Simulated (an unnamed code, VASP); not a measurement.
# Cross-check of MoSe2 between VASP and the unnamed code, part 3 of 3

Wanted: the spread between two codes on one cell, functional and k mesh. The cell is taken from a series of runs on this material, whose earlier steps may have relaxed, scaled, displaced or heated it; both programs get it as it stands.

VASP 6.6.1 and the unnamed code.

So far: Starting point; the unnamed code: zone-centre phonons, LDA; VASP: zone-centre phonons, LDA.

### Step 3. VASP: zone-centre phonons, LDA (continued)

Level of this step: LDA, no spin polarisation; plane waves and PAW (Se, Mo_sv) (VASP).

Numbers of over 12 decimals in the logs are rounded to 6 here.

Parts of OUTCAR (step 3):

```text
ion  position               nearest neighbor table
   1  0.333  0.667  0.613-   6 2.48   6 2.48   6 2.48
   2  0.667  0.333  0.113-   5 2.48   5 2.48   5 2.48
   3  0.333  0.667  0.887-   6 2.48   6 2.48   6 2.48
   4  0.667  0.333  0.387-   5 2.48   5 2.48   5 2.48
   5  0.333  0.667  0.250-   2 2.48   4 2.48   2 2.48   4 2.48   2 2.48   4 2.48
   6  0.667  0.333  0.750-   1 2.48   3 2.48   1 2.48   3 2.48   1 2.48   3 2.48

  LATTYP: Found a hexagonal cell.
 ALAT       =     3.1955770760
 C/A-ratio  =     3.7901649884

 Subroutine GETGRP returns: Found 24 space group operations
 (whereof 12 operations were pure point group operations)

The static configuration has the point symmetry D_3d.
 The point group associated with its full space group is D_6h.

 Found     38 irreducible k-points:

   k-points           NKPTS =     38   k-points in BZ     NKDIM =     38   number of bands    NBANDS=     32

   dimension x,y,z NGX =    24 NGY =   24 NGZ =   90
   dimension x,y,z NGXF=    48 NGYF=   48 NGZF=  180

   ENCUT  =  500.0 eV  36.75 Ry    6.06 a.u.   5.83  5.83 22.08*2*pi/ulx,y,z

   NELECT =      52.0000    total number of electrons

 k-points in reciprocal lattice and weights: Automatic mesh
   0.00000000  0.00000000  0.00000000       0.002
   0.08333333  0.00000000  0.00000000       0.014
   0.16666667  0.00000000  0.00000000       0.014
   0.25000000  0.00000000  0.00000000       0.014
   0.33333333  0.00000000  0.00000000       0.014
   0.41666667  0.00000000  0.00000000       0.014
   0.50000000  0.00000000  0.00000000       0.007
   0.08333333  0.08333333  0.00000000       0.014
   0.16666667  0.08333333  0.00000000       0.028
[...]
0.33333333  0.25000000  0.33333333       0.056
   0.33333333  0.33333333  0.33333333       0.009

 average (electrostatic) potential at core
       1 -56.6350       2 -56.6350       3 -56.6350       4 -56.6350       5 -73.8250
       6 -73.8250

  Total        4.2343691      4.2343691      4.3888928      0.0000000     -0.0000000      0.0000000
[...]
2     0.00000    -1.95763    -0.00000
    3    -0.00000     0.00000    -1.53425

 Eigenvectors and eigenvalues of the dynamical matrix
 ----------------------------------------------------

   1 f  =   11.060188 THz    69.493212 2PiTHz  368.928169 cm-1    45.741243 meV
             X         Y         Z           dx          dy          dz
     -0.000000  1.844967  7.419860     0.000000   -0.000000    0.311773
      1.597789  0.922484  1.363977     0.000000   -0.000000   -0.311773
     -0.000000  1.844967 10.747787     0.000000   -0.000000    0.311773
      1.597789  0.922484  4.691905     0.000000   -0.000000   -0.311773
     -0.000000  1.844967  3.027941    -0.000000    0.000000    0.552806
      1.597789  0.922484  9.083823    -0.000000    0.000000   -0.552806

   2 f  =   10.862960 THz    68.253993 2PiTHz  362.349357 cm-1    44.925574 meV
             X         Y         Z           dx          dy          dz
     -0.000000  1.844967  7.419860     0.000000    0.000000   -0.307374
      1.597789  0.922484  1.363977     0.000000    0.000000   -0.307374
     -0.000000  1.844967 10.747787     0.000000    0.000000   -0.307374
      1.597789  0.922484  4.691905     0.000000    0.000000   -0.307374
     -0.000000  1.844967  3.027941    -0.000000   -0.000000    0.557712
      1.597789  0.922484  9.083823    -0.000000   -0.000000    0.557712

   3 f  =    8.907194 THz    55.965551 2PiTHz  297.112011 cm-1    36.837178 meV
             X         Y         Z           dx          dy          dz
     -0.000000  1.844967  7.419860    -0.000000    0.307468   -0.000000
      1.597789  0.922484  1.363977    -0.000000    0.307468    0.000000
     -0.000000  1.844967 10.747787    -0.000000    0.307468    0.000000
      1.597789  0.922484  4.691905    -0.000000    0.307468   -0.000000
     -0.000000  1.844967  3.027941     0.000001   -0.557608   -0.000000
      1.597789  0.922484  9.083823     0.000001   -0.557608   -0.000000

   4 f  =    8.907194 THz    55.965551 2PiTHz  297.112011 cm-1    36.837178 meV
             X         Y         Z           dx          dy          dz
     -0.000000  1.844967  7.419860     0.307468    0.000000    0.000000
      1.597789  0.922484  1.363977     0.307468    0.000000    0.000000
     -0.000000  1.844967 10.747787     0.307468    0.000000   -0.000000
      1.597789  0.922484  4.691905     0.307468    0.000000   -0.000000
     -0.000000  1.844967  3.027941    -0.557608   -0.000001   -0.000000
      1.597789  0.922484  9.083823    -0.557608   -0.000001   -0.000000

   5 f  =    8.886399 THz    55.834892 2PiTHz  296.418364 cm-1    36.751177 meV
             X         Y         Z           dx          dy          dz
     -0.000000  1.844967  7.419860     0.000000    0.306478   -0.000000
      1.597789  0.922484  1.363977    -0.000000   -0.306478   -0.000000
     -0.000000  1.844967 10.747787     0.000000    0.306478    0.000000
      1.597789  0.922484  4.691905    -0.000000   -0.306478    0.000000
     -0.000000  1.844967  3.027941     0.000000    0.558697    0.000000
      1.597789  0.922484  9.083823    -0.000000   -0.558697   -0.000000

   6 f  =    8.886399 THz    55.834892 2PiTHz  296.418364 cm-1    36.751177 meV
             X         Y         Z           dx          dy          dz
     -0.000000  1.844967  7.419860     0.306478   -0.000000   -0.000000
      1.597789  0.922484  1.363977    -0.306478    0.000000   -0.000000
     -0.000000  1.844967 10.747787     0.306478   -0.000000    0.000000
      1.597789  0.922484  4.691905    -0.306478    0.000000    0.000000
     -0.000000  1.844967  3.027941     0.558697   -0.000000   -0.000000
      1.597789  0.922484  9.083823    -0.558697    0.000000   -0.000000

   7 f  =    7.828213 THz    49.186112 2PiTHz  261.121075 cm-1    32.374873 meV
             X         Y         Z           dx          dy          dz
     -0.000000  1.844967  7.419860     0.000000    0.000000    0.500000
      1.597789  0.922484  1.363977    -0.000000    0.000000    0.500000
     -0.000000  1.844967 10.747787     0.000000    0.000000   -0.500000
      1.597789  0.922484  4.691905     0.000000   -0.000000   -0.500000
     -0.000000  1.844967  3.027941     0.000000    0.000000    0.000000
      1.597789  0.922484  9.083823    -0.000000   -0.000000    0.000000

   8 f  =    7.500607 THz    47.127702 2PiTHz  250.193310 cm-1    31.020003 meV
             X         Y         Z           dx          dy          dz
     -0.000000  1.844967  7.419860     0.000000    0.000000   -0.500000
      1.597789  0.922484  1.363977    -0.000000   -0.000000    0.500000
     -0.000000  1.844967 10.747787     0.000000   -0.000000    0.500000
      1.597789  0.922484  4.691905     0.000000   -0.000000   -0.500000
     -0.000000  1.844967  3.027941     0.000000    0.000000    0.000000
      1.597789  0.922484  9.083823    -0.000000    0.000000   -0.000000

   9 f  =    5.357119 THz    33.659770 2PiTHz  178.694249 cm-1    22.155253 meV
             X         Y         Z           dx          dy          dz
     -0.000000  1.844967  7.419860     0.000003    0.500000    0.000000
      1.597789  0.922484  1.363977     0.000003    0.500000   -0.000000
     -0.000000  1.844967 10.747787    -0.000003   -0.500000   -0.000000
      1.597789  0.922484  4.691905    -0.000003   -0.500000    0.000000
     -0.000000  1.844967  3.027941     0.000000    0.000000   -0.000000
      1.597789  0.922484  9.083823     0.000000    0.000000   -0.000000

  10 f  =    5.357119 THz    33.659770 2PiTHz  178.694249 cm-1    22.155253 meV
             X         Y         Z           dx          dy          dz
     -0.000000  1.844967  7.419860    -0.500000    0.000003    0.000000
      1.597789  0.922484  1.363977    -0.500000    0.000003   -0.000000
     -0.000000  1.844967 10.747787     0.500000   -0.000003   -0.000000
      1.597789  0.922484  4.691905     0.500000   -0.000003    0.000000
     -0.000000  1.844967  3.027941    -0.000000   -0.000000   -0.000000
      1.597789  0.922484  9.083823     0.000000   -0.000000   -0.000000

  11 f  =    5.213232 THz    32.755706 2PiTHz  173.894718 cm-1    21.560187 meV
             X         Y         Z           dx          dy          dz
     -0.000000  1.844967  7.419860    -0.000004   -0.500000   -0.000000
      1.597789  0.922484  1.363977     0.000004    0.500000    0.000000
     -0.000000  1.844967 10.747787     0.000004    0.500000    0.000000
      1.597789  0.922484  4.691905    -0.000004   -0.500000   -0.000000
     -0.000000  1.844967  3.027941     0.000000    0.000000   -0.000000
      1.597789  0.922484  9.083823     0.000000   -0.000000   -0.000000

  12 f  =    5.213232 THz    32.755706 2PiTHz  173.894718 cm-1    21.560187 meV
             X         Y         Z           dx          dy          dz
     -0.000000  1.844967  7.419860     0.500000   -0.000004    0.000000
      1.597789  0.922484  1.363977    -0.500000    0.000004   -0.000000
     -0.000000  1.844967 10.747787    -0.500000    0.000004   -0.000000
      1.597789  0.922484  4.691905     0.500000   -0.000004    0.000000
     -0.000000  1.844967  3.027941    -0.000000   -0.000000   -0.000000
      1.597789  0.922484  9.083823    -0.000000    0.000000   -0.000000

  13 f  =    2.359285 THz    14.823825 2PiTHz   78.697276 cm-1     9.757214 meV
             X         Y         Z           dx          dy          dz
     -0.000000  1.844967  7.419860    -0.000000    0.000000    0.390893
      1.597789  0.922484  1.363977     0.000000   -0.000000   -0.390893
     -0.000000  1.844967 10.747787    -0.000000    0.000000    0.390893
      1.597789  0.922484  4.691905     0.000000   -0.000000   -0.390893
     -0.000000  1.844967  3.027941     0.000000   -0.000000   -0.440914
      1.597789  0.922484  9.083823    -0.000000    0.000000    0.440914
    [... 43 further lines ...]
     -0.000000  1.844967  3.027941    -0.394831   -0.182158    0.000000
      1.597789  0.922484  9.083823    -0.394831   -0.182158    0.000000

 MACROSCOPIC STATIC DIELECTRIC TENSOR IONIC CONTRIBUTION
 ------------------------------------------------------
           0.668367    -0.000000     0.000000
          -0.000000     0.668367     0.000000
           0.000000     0.000000     0.276002
 ------------------------------------------------------

 ELASTIC MODULI CONTR FROM IONIC RELAXATION (kBar)
 Direction    XX          YY          ZZ          XY          YZ          ZX
 --------------------------------------------------------------------------------
 XX        -447.1654   -229.6227   -832.6566      0.0000      0.0000     -0.0000
 YY        -229.6227   -447.1654   -832.6566      0.0000     -0.0000     -0.0000
 ZZ        -832.6566   -832.6566  -2048.8450      0.0000      0.0000     -0.0000
 XY           0.0000      0.0000      0.0000   -108.7713     -0.0000      0.0000
 YZ           0.0000     -0.0000      0.0000     -0.0000  -1223.3677     -0.0000
 ZX          -0.0000     -0.0000     -0.0000      0.0000     -0.0000  -1015.2504
 --------------------------------------------------------------------------------

 PIEZOELECTRIC TENSOR IONIC CONTR  for field in x, y, z        (C/m^2)
          XX          YY          ZZ          XY          YZ          ZX
  --------------------------------------------------------------------------------
  x    -0.00000     0.00000     0.00000    -0.00000     0.00000     0.00000
  y    -0.00000     0.00000    -0.00000    -0.00000     0.00000     0.00000
  z     0.00000     0.00000     0.00000     0.00000     0.00000     0.00000
```

This run has no spin polarisation, so a moment on Mo, if there is one, isn't seen.

### Step 4. Differences

Known differences besides the potentials themselves: the two LDA forms differ slightly; fixed occupations in the unnamed code, narrow Gaussian smearing in VASP; VASP's response is taken on the typed mesh, the unnamed code refines its own for the field response alone; the data sets hold 92 valence electrons in the unnamed code (on its PAW soft_1 files) and 52 in VASP; the cutoff is 420 eV in the unnamed code and 500 eV in VASP; VASP's log shows a relativistic correction to its local exchange, the unnamed code's none. Total energies have different zeros and are not compared.

Compared:

| quantity | unnamed code | VASP | difference |
| --- | --- | --- | --- |
| ε∞ xx | 17.68 | 17.70 | -0.12 % |
| ε∞ yy | 17.68 | 17.70 | -0.12 % |
| ε∞ zz | 12.03 | 12.12 | -0.76 % |
| Born charge of Se1 (mean of the diagonal) (e) | 0.90 | 0.91 | -0.01 |
| Born charge of Mo5 (mean of the diagonal) (e) | -1.80 | -1.82 | +0.01 |
| optical mode 1 to 2 (cm⁻¹) | 44.5 | 44.5 | +0.1 |
| optical mode 3 (cm⁻¹) | 78.5 | 78.7 | -0.31 % |
| optical mode 4 to 5 (cm⁻¹) | 173.2 | 173.9 | -0.38 % |
| optical mode 6 to 7 (cm⁻¹) | 178.0 | 178.7 | -0.41 % |
| optical mode 8 (cm⁻¹) | 248.6 | 250.2 | -0.64 % |
| optical mode 9 (cm⁻¹) | 259.7 | 261.1 | -0.56 % |
| optical mode 10 to 11 (cm⁻¹) | 295.5 | 296.4 | -0.30 % |
| optical mode 12 to 13 (cm⁻¹) | 296.2 | 297.1 | -0.30 % |
| optical mode 14 (cm⁻¹) | 360.2 | 362.3 | -0.60 % |
| optical mode 15 (cm⁻¹) | 366.5 | 368.9 | -0.66 % |

Modes are paired by rising frequency, not by their patterns, so a pair may set unlike modes beside each other; they are those without the splitting of longitudinal modes.

### Step 5. What came out

```json
{
  "r.m.s. difference of the optical zone-centre modes, each program's sorted by frequency (zone-centre phonons, LDA)": "1.2 cm⁻¹",
  "difference in ε∞ zz (zone-centre phonons, LDA)": "-0.8 %"
}
```

What this shows: The r.m.s. difference of the optical zone-centre modes, each program's sorted by frequency is 1.2 cm⁻¹ (zone-centre phonons, LDA). The data sets hold unlike numbers of valence electrons (92 in the unnamed code and 52 in VASP), so part of the differences may come from the potentials. Among the rows given in per cent, the largest difference of the zone-centre phonons, LDA pair is in ε∞ zz, -0.8 %. Such differences can come from data sets, numerical settings and the points named under the comparisons, not from the functional's error against experiment.

Wall times of the underlying runs (LDA, MoSe2, 6 atoms, k-mesh 12×12×3), on shared hosts:

| program | run | cutoff | hardware | wall time |
| --- | --- | --- | --- | --- |
| VASP | DFPT phonons and dielectric response | 500 eV | 2 MPI ranks of Intel Xeon Platinum 8488C (Sapphire Rapids) | not given |
| unnamed code | DFPT phonons | 420 eV | 8 threads of Arm Neoverse V1 | 2.3 min |

[Lines on the potential files, build, host, timing and source positions are cut from VASP's logs without a mark.]

[Logs are printed without paths, hosts, clocks, repeated set-up lines and the standing remarks that a program may print on its own settings, such as how far it seeks lower states.]

[Hosts, paths, dates, database ids (printed as entryN), source tags and the programs' standing remarks are cut or masked in the printed files.]

[VASP runs that did not converge can be left out without a line of their own.]
